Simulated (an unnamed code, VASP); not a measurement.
# ZnGeP2: VASP beside the unnamed code

Wanted: the spread between two codes on one cell, functional and k mesh. The cell is taken from a series of runs on this material, whose earlier steps may have relaxed or scaled it; both programs get it as it stands.

Program: the unnamed code. Level of theory: plane waves, with VASP 6.6.1 beside it; dielectric response at PBEsol and single point at PBEsol. Results are calculated unless marked as measured.

**1. The starting structure**

The structure is tetragonal, space group I-42d (No. 122). Conventional cell: a = 5.460 Å, b = 5.460 Å, c = 10.760 Å, α = 90.00°, β = 90.00°, γ = 90.00°. Zn has 4 P at 2.40 Å nearest. Ge has 4 P at 2.31 Å nearest. P has 2 Ge at 2.31 Å and 2 Zn at 2.40 Å nearest. Farther neighbours are not listed.

**2. VASP: dielectric response, PBEsol**

The response to a field tests empty states and converges slowly with the mesh.

Lines of VASP's logs that name or quote its potential files are left out.

Input file INCAR:

```
SYSTEM = ZnGeP2
PREC = Accurate
ENCUT = 410
EDIFF = 1E-08
NELM = 100
ISMEAR = 0
SIGMA = 0.01
LREAL = .FALSE.
ALGO = Normal
GGA = PS
NBANDS = 44
LORBIT = 11
LWAVE = .FALSE.
LCHARG = .FALSE.
KPAR = 2
ISIF = 2
LEPSILON = .TRUE.
```

Input file POSCAR:

```
ZnGeP2
1.0
   -2.7300000000      2.7300000000      5.3800000000
    2.7300000000     -2.7300000000      5.3800000000
    2.7300000000      2.7300000000     -5.3800000000
Zn Ge P
2 2 4
Direct
    0.0000000000      0.0000000000      0.0000000000
    0.7500000000      0.2500000000      0.5000000000
    0.5000000000      0.5000000000      0.0000000000
    0.2500000000      0.7500000000      0.5000000000
    0.3750000000      0.3890000000      0.5140000000
    0.6110000000      0.1250000000      0.9860000000
    0.8750000000      0.8610000000      0.4860000000
    0.1390000000      0.6250000000      0.0140000000
```

Input file KPOINTS:

```
Automatic mesh
0
Gamma
6 6 6
0 0 0
```

PAW data sets: Zn, Ge_d and P (PBE family, release 64).

On the command line:

```console
$ mpirun -np 2 vasp_std
```

Numbers of over 12 decimals in the logs are rounded to 6 here.

The log of the run:

```text
[banner, memory and clock lines left out]
running    2 mpi-ranks, on    1 nodes
 distrk:  each k-point on    1 cores,    2 groups
 distr:  one band on    1 cores,    1 groups

 POSCAR found type information on POSCAR ZnGeP
 POSCAR found :  3 types and       8 ions
|                                                                             |
|               ----> ADVICE to this user running VASP <----                  |
|                                                                             |
|     You enforced a specific xc type in the INCAR file but a different       |
|     [... a line on the potential file left out ...]
|     I HOPE YOU KNOW WHAT YOU ARE DOING!                                     |
|                                                                             |

 LDA part: xc-table for (Slater+PW92), standard interpolation
 POSCAR, INCAR and KPOINTS ok, starting setup
 FFT: planning ... GRIDC
 FFT: planning ... GRID_SOFT
 FFT: planning ... GRID
 WAVECAR not read
 entering main loop
       N       E                     dE             d eps       ncg     rms          rms(c)
DAV:   1     0.623811228748E+03    0.62381E+03   -0.29177E+04  3160   0.264E+03
DAV:   2     0.721833103162E+02   -0.55163E+03   -0.53425E+03  2640   0.729E+02
DAV:   3    -0.322764722185E+02   -0.10446E+03   -0.10293E+03  2908   0.190E+02
DAV:   4    -0.387784418102E+02   -0.65020E+01   -0.64748E+01  3236   0.538E+01
DAV:   5    -0.389312268141E+02   -0.15279E+00   -0.15264E+00  3136   0.887E+00    0.102E+01
DAV:   6    -0.377358222000E+02    0.11954E+01   -0.34665E+00  3576   0.375E+01    0.696E+00
DAV:   7    -0.376805508453E+02    0.55271E-01   -0.22972E+00  3124   0.824E+00    0.310E+00
DAV:   8    -0.376614880332E+02    0.19063E-01   -0.77784E-02  3348   0.197E+00    0.126E+00
DAV:   9    -0.376577732752E+02    0.37148E-02   -0.24118E-02  3620   0.152E+00    0.182E-01
DAV:  10    -0.376577160370E+02    0.57238E-04   -0.26256E-03  3316   0.658E-01    0.888E-02
DAV:  11    -0.376578374049E+02   -0.12137E-03   -0.53259E-04  3144   0.174E-01    0.546E-02
DAV:  12    -0.376578594190E+02   -0.22014E-04   -0.49121E-05  3064   0.716E-02    0.149E-02
DAV:  13    -0.376578639714E+02   -0.45524E-05   -0.95600E-06  3376   0.190E-02    0.354E-03
DAV:  14    -0.376578642849E+02   -0.31346E-06   -0.15406E-06  3204   0.119E-02    0.205E-03
DAV:  15    -0.376578643299E+02   -0.45007E-07   -0.17149E-07  2892   0.287E-03    0.507E-04
DAV:  16    -0.376578643082E+02    0.21679E-07   -0.18880E-08  2048   0.163E-03    0.341E-04
DAV:  17    -0.376578642885E+02    0.19691E-07   -0.84151E-09  1712   0.145E-03    0.687E-05
DAV:  18    -0.376578642956E+02   -0.70304E-08   -0.17662E-09  1600   0.347E-04
   1 F= -.37657864E+02 E0= -.37657864E+02  d E =-.568214E-41
 Linear response reoptimize wavefunctions to high precision
DAV:   1    -0.376578642961E+02   -0.48567E-09   -0.40623E-10  1596   0.125E-04
DAV:   2    -0.376578642961E+02   -0.74579E-10   -0.89702E-11  1592   0.672E-05
 Linear response G [H, r] |phi>, progress :
  Direction:   1
       N       E                     dE             d eps       ncg     rms
RMM:   1    -0.108837376284E+03   -0.10884E+03    0.51982E+03  2900   0.976E+02
RMM:   2    -0.178413364975E+03   -0.69576E+02   -0.16824E+02  5799   0.543E+01
RMM:   3    -0.180830731166E+03   -0.24174E+01   -0.13848E+01  6165   0.125E+01
RMM:   4    -0.180880154931E+03   -0.49424E-01   -0.46431E-01  6158   0.258E+00
RMM:   5    -0.180882499861E+03   -0.23449E-02   -0.41066E-02  6150   0.679E-01
RMM:   6    -0.180883987829E+03   -0.14880E-02   -0.67556E-03  6203   0.191E-01
RMM:   7    -0.180883938159E+03    0.49670E-04    0.14878E-03  6288   0.632E-02
RMM:   8    -0.180884078843E+03   -0.14068E-03    0.35064E-04  6344   0.285E-02
RMM:   9    -0.180884114962E+03   -0.36119E-04    0.67528E-05  6242   0.195E-02
RMM:  10    -0.180884097991E+03    0.16971E-04   -0.60664E-04  6158   0.171E-02
RMM:  11    -0.180884102992E+03   -0.50007E-05   -0.76256E-04  6042   0.165E-02
RMM:  12    -0.180884084041E+03    0.18951E-04    0.27411E-05  5996   0.163E-02
RMM:  13    -0.180884116198E+03   -0.32157E-04   -0.12247E-03  5934   0.164E-02
 Linear response G [H, r] |phi>, progress :
  Direction:   2
       N       E                     dE             d eps       ncg     rms
RMM:   1    -0.108910071345E+03   -0.10891E+03    0.52101E+03  2893   0.974E+02
RMM:   2    -0.175869903255E+03   -0.66960E+02   -0.17465E+02  5792   0.544E+01
RMM:   3    -0.178691679473E+03   -0.28218E+01   -0.16409E+01  6150   0.127E+01
RMM:   4    -0.178736089559E+03   -0.44410E-01   -0.46530E-01  6161   0.264E+00
RMM:   5    -0.178741145588E+03   -0.50560E-02   -0.38182E-02  6142   0.706E-01
RMM:   6    -0.178743482205E+03   -0.23366E-02   -0.61739E-03  6168   0.203E-01
RMM:   7    -0.178743611174E+03   -0.12897E-03    0.36202E-03  6205   0.658E-02
[...]
RMM:   9    -0.179954434302E+03    0.15383E-03    0.17322E-03  6356   0.197E-02
RMM:  10    -0.179954856783E+03   -0.42248E-03   -0.47921E-03  6196   0.166E-02
RMM:  11    -0.179954872799E+03   -0.16016E-04   -0.42341E-03  6094   0.156E-02
RMM:  12    -0.179954764115E+03    0.10868E-03   -0.26796E-03  6004   0.154E-02
RMM:  13    -0.179954695104E+03    0.69012E-04   -0.31417E-03  6001   0.153E-02
 Linear response to external field (no local field effect), progress :
  Direction:   1
[...]
Linear response to external field (no local field effect), progress :
  Direction:   3
       N       E                     dE             d eps       ncg     rms          rms(c)
RMM:   1    -0.731853971559E+00   -0.73185E+00    0.22415E+01  2966   0.313E+01
RMM:   2    -0.533181348931E+01   -0.46000E+01   -0.14354E+00  5822   0.386E+00
RMM:   3    -0.541252220023E+01   -0.80709E-01   -0.17284E-01  5587   0.916E-01
RMM:   4    -0.541556654858E+01   -0.30443E-02   -0.14841E-02  5733   0.260E-01
RMM:   5    -0.541580385653E+01   -0.23731E-03   -0.21736E-03  5751   0.766E-02
RMM:   6    -0.541585505775E+01   -0.51201E-04   -0.36194E-04  5730   0.248E-02
RMM:   7    -0.541586436193E+01   -0.93042E-05   -0.78195E-05  5777   0.879E-03
RMM:   8    -0.541586566393E+01   -0.13020E-05   -0.35211E-05  5651   0.327E-03
RMM:   9    -0.541586591605E+01   -0.25211E-06   -0.22604E-04  5428   0.156E-03
RMM:  10    -0.541586593179E+01   -0.15746E-07   -0.98018E-05  4809   0.997E-04
RMM:  11    -0.541586588957E+01    0.42226E-07   -0.46324E-05  4424   0.839E-04
RMM:  12    -0.541586590378E+01   -0.14213E-07   -0.68844E-05  4245   0.772E-04
RMM:  13    -0.541586585722E+01    0.46557E-07   -0.75006E-05  4108   0.750E-04
RMM:  14    -0.541586589118E+01   -0.33963E-07   -0.63718E-05  4068   0.740E-04
RMM:  15    -0.541586583853E+01    0.52650E-07   -0.77144E-05  4041   0.738E-04
 change of polarisation eV/A/(eV/A) component  3 :    -0.850    -0.464    10.832
 dielectric tensor                  component  3 :    -0.959    -0.524    13.221
 Linear response to external field, progress :
  Direction:   1
       N       E                     dE             d eps       ncg     rms          rms(c)
RMM:   1    -0.723095646081E+00   -0.72310E+00    0.21875E+01  6671   0.311E+01
RMM:   2    -0.512445418793E+01   -0.44014E+01   -0.13288E+00 13311   0.391E+00    0.314E+00
RMM:   3    -0.498327710748E+01    0.14118E+00   -0.34030E-01 12790   0.193E+00    0.169E+00
RMM:   4    -0.507824246848E+01   -0.94965E-01   -0.27071E-01 13553   0.157E+00    0.449E-01
RMM:   5    -0.511925613960E+01   -0.41014E-01   -0.18887E-02 13026   0.447E-01    0.169E-01
RMM:   6    -0.514187175154E+01   -0.22616E-01   -0.21778E-03 13264   0.151E-01    0.573E-02
RMM:   7    -0.514708836159E+01   -0.52166E-02   -0.32129E-04 13065   0.608E-02    0.184E-02
RMM:   8    -0.514866130759E+01   -0.15729E-02   -0.11511E-04 12892   0.237E-02    0.684E-03
RMM:   9    -0.514867851796E+01   -0.17210E-04    0.50164E-05 12567   0.822E-03    0.131E-03
RMM:  10    -0.514877214877E+01   -0.93631E-04    0.63517E-05 12898   0.373E-03    0.105E-03
RMM:  11    -0.514877593274E+01   -0.37840E-05   -0.31509E-06 13030   0.174E-03    0.336E-04
RMM:  12    -0.514877544514E+01    0.48760E-06    0.56914E-06 13659   0.114E-03    0.104E-04
RMM:  13    -0.514877756457E+01   -0.21194E-05   -0.15681E-05 12388   0.804E-04    0.611E-05
RMM:  14    -0.514877797506E+01   -0.41049E-06   -0.65569E-06 11052   0.714E-04    0.290E-05
RMM:  15    -0.514877833545E+01   -0.36039E-06   -0.27870E-05  9639   0.685E-04    0.968E-06
 change of polarisation eV/A/(eV/A) component  1 :     9.756     0.022    -0.477
 dielectric tensor                  component  1 :    12.007     0.025    -0.539
 Linear response to external field, progress :
  Direction:   2
       N       E                     dE             d eps       ncg     rms          rms(c)
RMM:   1    -0.723097617771E+00   -0.72310E+00    0.21875E+01  6671   0.311E+01
RMM:   2    -0.512434967259E+01   -0.44013E+01   -0.13203E+00 13306   0.391E+00    0.314E+00
RMM:   3    -0.498326727749E+01    0.14108E+00   -0.34397E-01 12789   0.193E+00    0.169E+00
RMM:   4    -0.507832204258E+01   -0.95055E-01   -0.27270E-01 13559   0.157E+00    0.449E-01
RMM:   5    -0.511915528316E+01   -0.40833E-01   -0.18867E-02 13039   0.446E-01    0.169E-01
RMM:   6    -0.514198138711E+01   -0.22826E-01   -0.25549E-03 13252   0.150E-01    0.567E-02
RMM:   7    -0.514711487652E+01   -0.51335E-02   -0.41921E-04 13068   0.602E-02    0.184E-02
RMM:   8    -0.514868889318E+01   -0.15740E-02   -0.13597E-04 12888   0.235E-02    0.660E-03
RMM:   9    -0.514871431755E+01   -0.25424E-04   -0.35654E-05 12574   0.812E-03    0.127E-03
RMM:  10    -0.514880023547E+01   -0.85918E-04   -0.37033E-05 12925   0.364E-03    0.101E-03
RMM:  11    -0.514880419061E+01   -0.39551E-05   -0.15721E-05 13056   0.173E-03    0.337E-04
RMM:  12    -0.514880330017E+01    0.89043E-06   -0.34759E-05 13715   0.115E-03    0.105E-04
RMM:  13    -0.514880517557E+01   -0.18754E-05   -0.39715E-05 12243   0.818E-04    0.611E-05
RMM:  14    -0.514880611305E+01   -0.93748E-06   -0.45107E-05 10946   0.733E-04    0.282E-05
RMM:  15    -0.514880598536E+01    0.12770E-06   -0.44790E-05  9462   0.706E-04    0.944E-06
 change of polarisation eV/A/(eV/A) component  2 :    -0.876     9.756    -0.005
 dielectric tensor                  component  2 :    -0.988    12.008    -0.005
 Linear response to external field, progress :
  Direction:   3
       N       E                     dE             d eps       ncg     rms          rms(c)
RMM:   1    -0.731853753771E+00   -0.73185E+00    0.22415E+01  4549   0.313E+01
RMM:   2    -0.533177751337E+01   -0.45999E+01   -0.14350E+00  8956   0.386E+00    0.316E+00
RMM:   3    -0.521791513637E+01    0.11386E+00   -0.29464E-01  8593   0.187E+00    0.174E+00
RMM:   4    -0.534164262468E+01   -0.12373E+00   -0.26516E-01  9159   0.169E+00    0.368E-01
RMM:   5    -0.537715864245E+01   -0.35516E-01   -0.15959E-02  8813   0.481E-01    0.812E-02
RMM:   6    -0.539268349366E+01   -0.15525E-01   -0.18390E-03  8954   0.164E-01    0.385E-02
RMM:   7    -0.539394579558E+01   -0.12623E-02   -0.17588E-04  8631   0.533E-02    0.728E-03
RMM:   8    -0.539533518693E+01   -0.13894E-02    0.38199E-06  8819   0.192E-02    0.432E-03
RMM:   9    -0.539513487173E+01    0.20032E-03    0.17527E-06  8728   0.728E-03    0.867E-04
RMM:  10    -0.539522284227E+01   -0.87971E-04    0.35406E-05  8712   0.275E-03    0.498E-04
RMM:  11    -0.539524829837E+01   -0.25456E-04   -0.28803E-06  8941   0.147E-03    0.139E-04
RMM:  12    -0.539524182242E+01    0.64760E-05   -0.65117E-06  8928   0.949E-04    0.541E-05
RMM:  13    -0.539524123960E+01    0.58282E-06   -0.16702E-06  7689   0.770E-04    0.164E-05
RMM:  14    -0.539524156142E+01   -0.32182E-06    0.85656E-08  6335   0.695E-04    0.697E-06
 change of polarisation eV/A/(eV/A) component  3 :    -0.667     0.002    10.207
 dielectric tensor                  component  3 :    -0.753     0.002    12.516
 Born effective charges drift removed
```

From OUTCAR (step 2):

```text
ion  position               nearest neighbor table
   1  0.000  0.000  0.000-   7 2.40   6 2.40   8 2.40   5 2.40
   2  0.750  0.250  0.500-   6 2.40   5 2.40   7 2.40   8 2.40
   3  0.500  0.500  0.000-   5 2.31   6 2.31   7 2.31   8 2.31
   4  0.250  0.750  0.500-   5 2.31   6 2.31   7 2.31   8 2.31
   5  0.375  0.389  0.514-   3 2.31   4 2.31   2 2.40   1 2.40
   6  0.611  0.125  0.986-   3 2.31   4 2.31   2 2.40   1 2.40
   7  0.875  0.861  0.486-   3 2.31   4 2.31   1 2.40   2 2.40
   8  0.139  0.625  0.014-   3 2.31   4 2.31   1 2.40   2 2.40

  LATTYP: Found a body centered tetragonal cell.
 ALAT       =     5.4600000000
 C/A-ratio  =     1.9706959707

 Subroutine GETGRP returns: Found  8 space group operations
 (whereof  4 operations were pure point group operations)

The static configuration has the point symmetry S_4 .
 The point group associated with its full space group is D_2d.

 Found     30 irreducible k-points:

   k-points           NKPTS =     30   k-points in BZ     NKDIM =     30   number of bands    NBANDS=     44

   dimension x,y,z NGX =    48 NGY =   48 NGZ =   48
   dimension x,y,z NGXF=    96 NGYF=   96 NGZF=   96

   ENCUT  =  410.0 eV  30.13 Ry    5.49 a.u.  10.93 10.93 10.93*2*pi/ulx,y,z

   NELECT =      72.0000    total number of electrons

 k-points in reciprocal lattice and weights: Automatic mesh
   0.00000000  0.00000000  0.00000000       0.005
   0.16666667  0.00000000 -0.00000000       0.037
   0.33333333  0.00000000 -0.00000000       0.037
   0.50000000  0.00000000  0.00000000       0.019
   0.16666667  0.16666667 -0.00000000       0.037
   0.33333333  0.16666667 -0.00000000       0.074
   0.50000000  0.16666667  0.00000000       0.074
  -0.33333333  0.16666667 -0.00000000       0.074
  -0.16666667  0.16666667  0.00000000       0.019
[...]
-0.33333333 -0.33333333  0.33333333       0.009
   0.50000000  0.50000000  0.50000000       0.005

 average (electrostatic) potential at core
       1 -34.6482       2 -34.6482       3 -74.9789       4 -74.9789       5 -84.0421
       6 -84.0421       7 -84.0421       8 -84.0421

  Total       -0.8959947     -0.8959947     -1.3123353      0.0000000     -0.0000000      0.0000000
  in kB       -8.9505238     -8.9505238    -13.1095516      0.0000000     -0.0000000      0.0000000
  external PRESSURE =     -10.3368664 kB  Pullay stress =       0.0000000 kB

  energy-cutoff  :      410.00
  volume of cell :      160.39
      direct lattice vectors                 reciprocal lattice vectors
    -2.730000000  2.730000000  5.380000000     0.000000000  0.183150183  0.092936803
     2.730000000 -2.730000000  5.380000000     0.183150183  0.000000000  0.092936803
     2.730000000  2.730000000 -5.380000000     0.183150183  0.183150183  0.000000000

 POSITION                                       TOTAL-FORCE (eV/Angst)
 -----------------------------------------------------------------------------------
      0.00000      0.00000      0.00000         0.000000     -0.000000     -0.000000
      0.00000      2.73000      2.69000         0.000000     -0.000000     -0.000000
      0.00000      0.00000      5.38000         0.000000     -0.000000     -0.000000
      2.73000      0.00000      2.69000         0.000000     -0.000000     -0.000000
      1.44144      1.36500      1.34500        -0.696370     -0.000000      0.000000
      1.36500      4.01856     -1.34500         0.000000      0.696370     -0.000000
      1.28856      1.36500      6.72500         0.696370      0.000000     -0.000000
      1.36500     -1.28856      4.03500         0.000000     -0.696370      0.000000
 -----------------------------------------------------------------------------------
    total drift:                                0.000023      0.000023      0.000013

 MACROSCOPIC STATIC DIELECTRIC TENSOR (including local field effects in DFT)
 ------------------------------------------------------
          12.007527     0.000000     0.000000
          -0.000000    12.007527     0.000000
          -0.000000     0.000000    12.516226
 ------------------------------------------------------

 PIEZOELECTRIC TENSOR (including local field effects)  for field in x, y, z        (C/m^2)
          XX          YY          ZZ          XY          YZ          ZX
  --------------------------------------------------------------------------------
  x     0.00000     0.00000     0.00000     0.00000    -0.59310     0.00000
  y     0.00000    -0.00000     0.00000     0.00000     0.00000    -0.59310
  z     0.00000     0.00000     0.00000    -0.65267     0.00000     0.00000

 BORN EFFECTIVE CHARGES (including local field effects) (in |e|, cummulative output)
 ---------------------------------------------------------------------------------
 ion    1
    1     1.77947     0.05779    -0.00000
    2    -0.05779     1.77947     0.00000
    3     0.00000     0.00000     1.56292
 ion    2
    1     1.77947    -0.05779     0.00000
    2     0.05779     1.77947     0.00000
    3     0.00000     0.00000     1.56292
 ion    3
    1     2.06089    -0.20176    -0.00000
    2     0.20176     2.06089     0.00000
    3     0.00000     0.00000     2.29710
 ion    4
    1     2.06089     0.20176     0.00000
    2    -0.20176     2.06089     0.00000
    3     0.00000     0.00000     2.29710
 ion    5
    1    -1.83291     0.00000     0.00000
    2     0.00000    -2.00745     0.11847
    3     0.00000    -0.00429    -1.93001
 ion    6
    1    -2.00745     0.00000    -0.11847
    2     0.00000    -1.83291     0.00000
    3     0.00429     0.00000    -1.93001
 ion    7
    1    -1.83291     0.00000     0.00000
    2     0.00000    -2.00745    -0.11847
    3     0.00000     0.00429    -1.93001
 ion    8
    1    -2.00745     0.00000     0.11847
    2     0.00000    -1.83291     0.00000
    3    -0.00429     0.00000    -1.93001
```

[end of part 1 of 2]

[Lines on the potential files, build, host, timing and source positions are cut from VASP's logs without a mark.]

[Logs are printed without paths, hosts, clocks, repeated set-up lines and the standing remarks that a program may print on its own settings, such as how far it seeks lower states.]

[Hosts, paths, dates, database ids (printed as entryN), source tags and the programs' standing remarks are cut or masked in the printed files.]
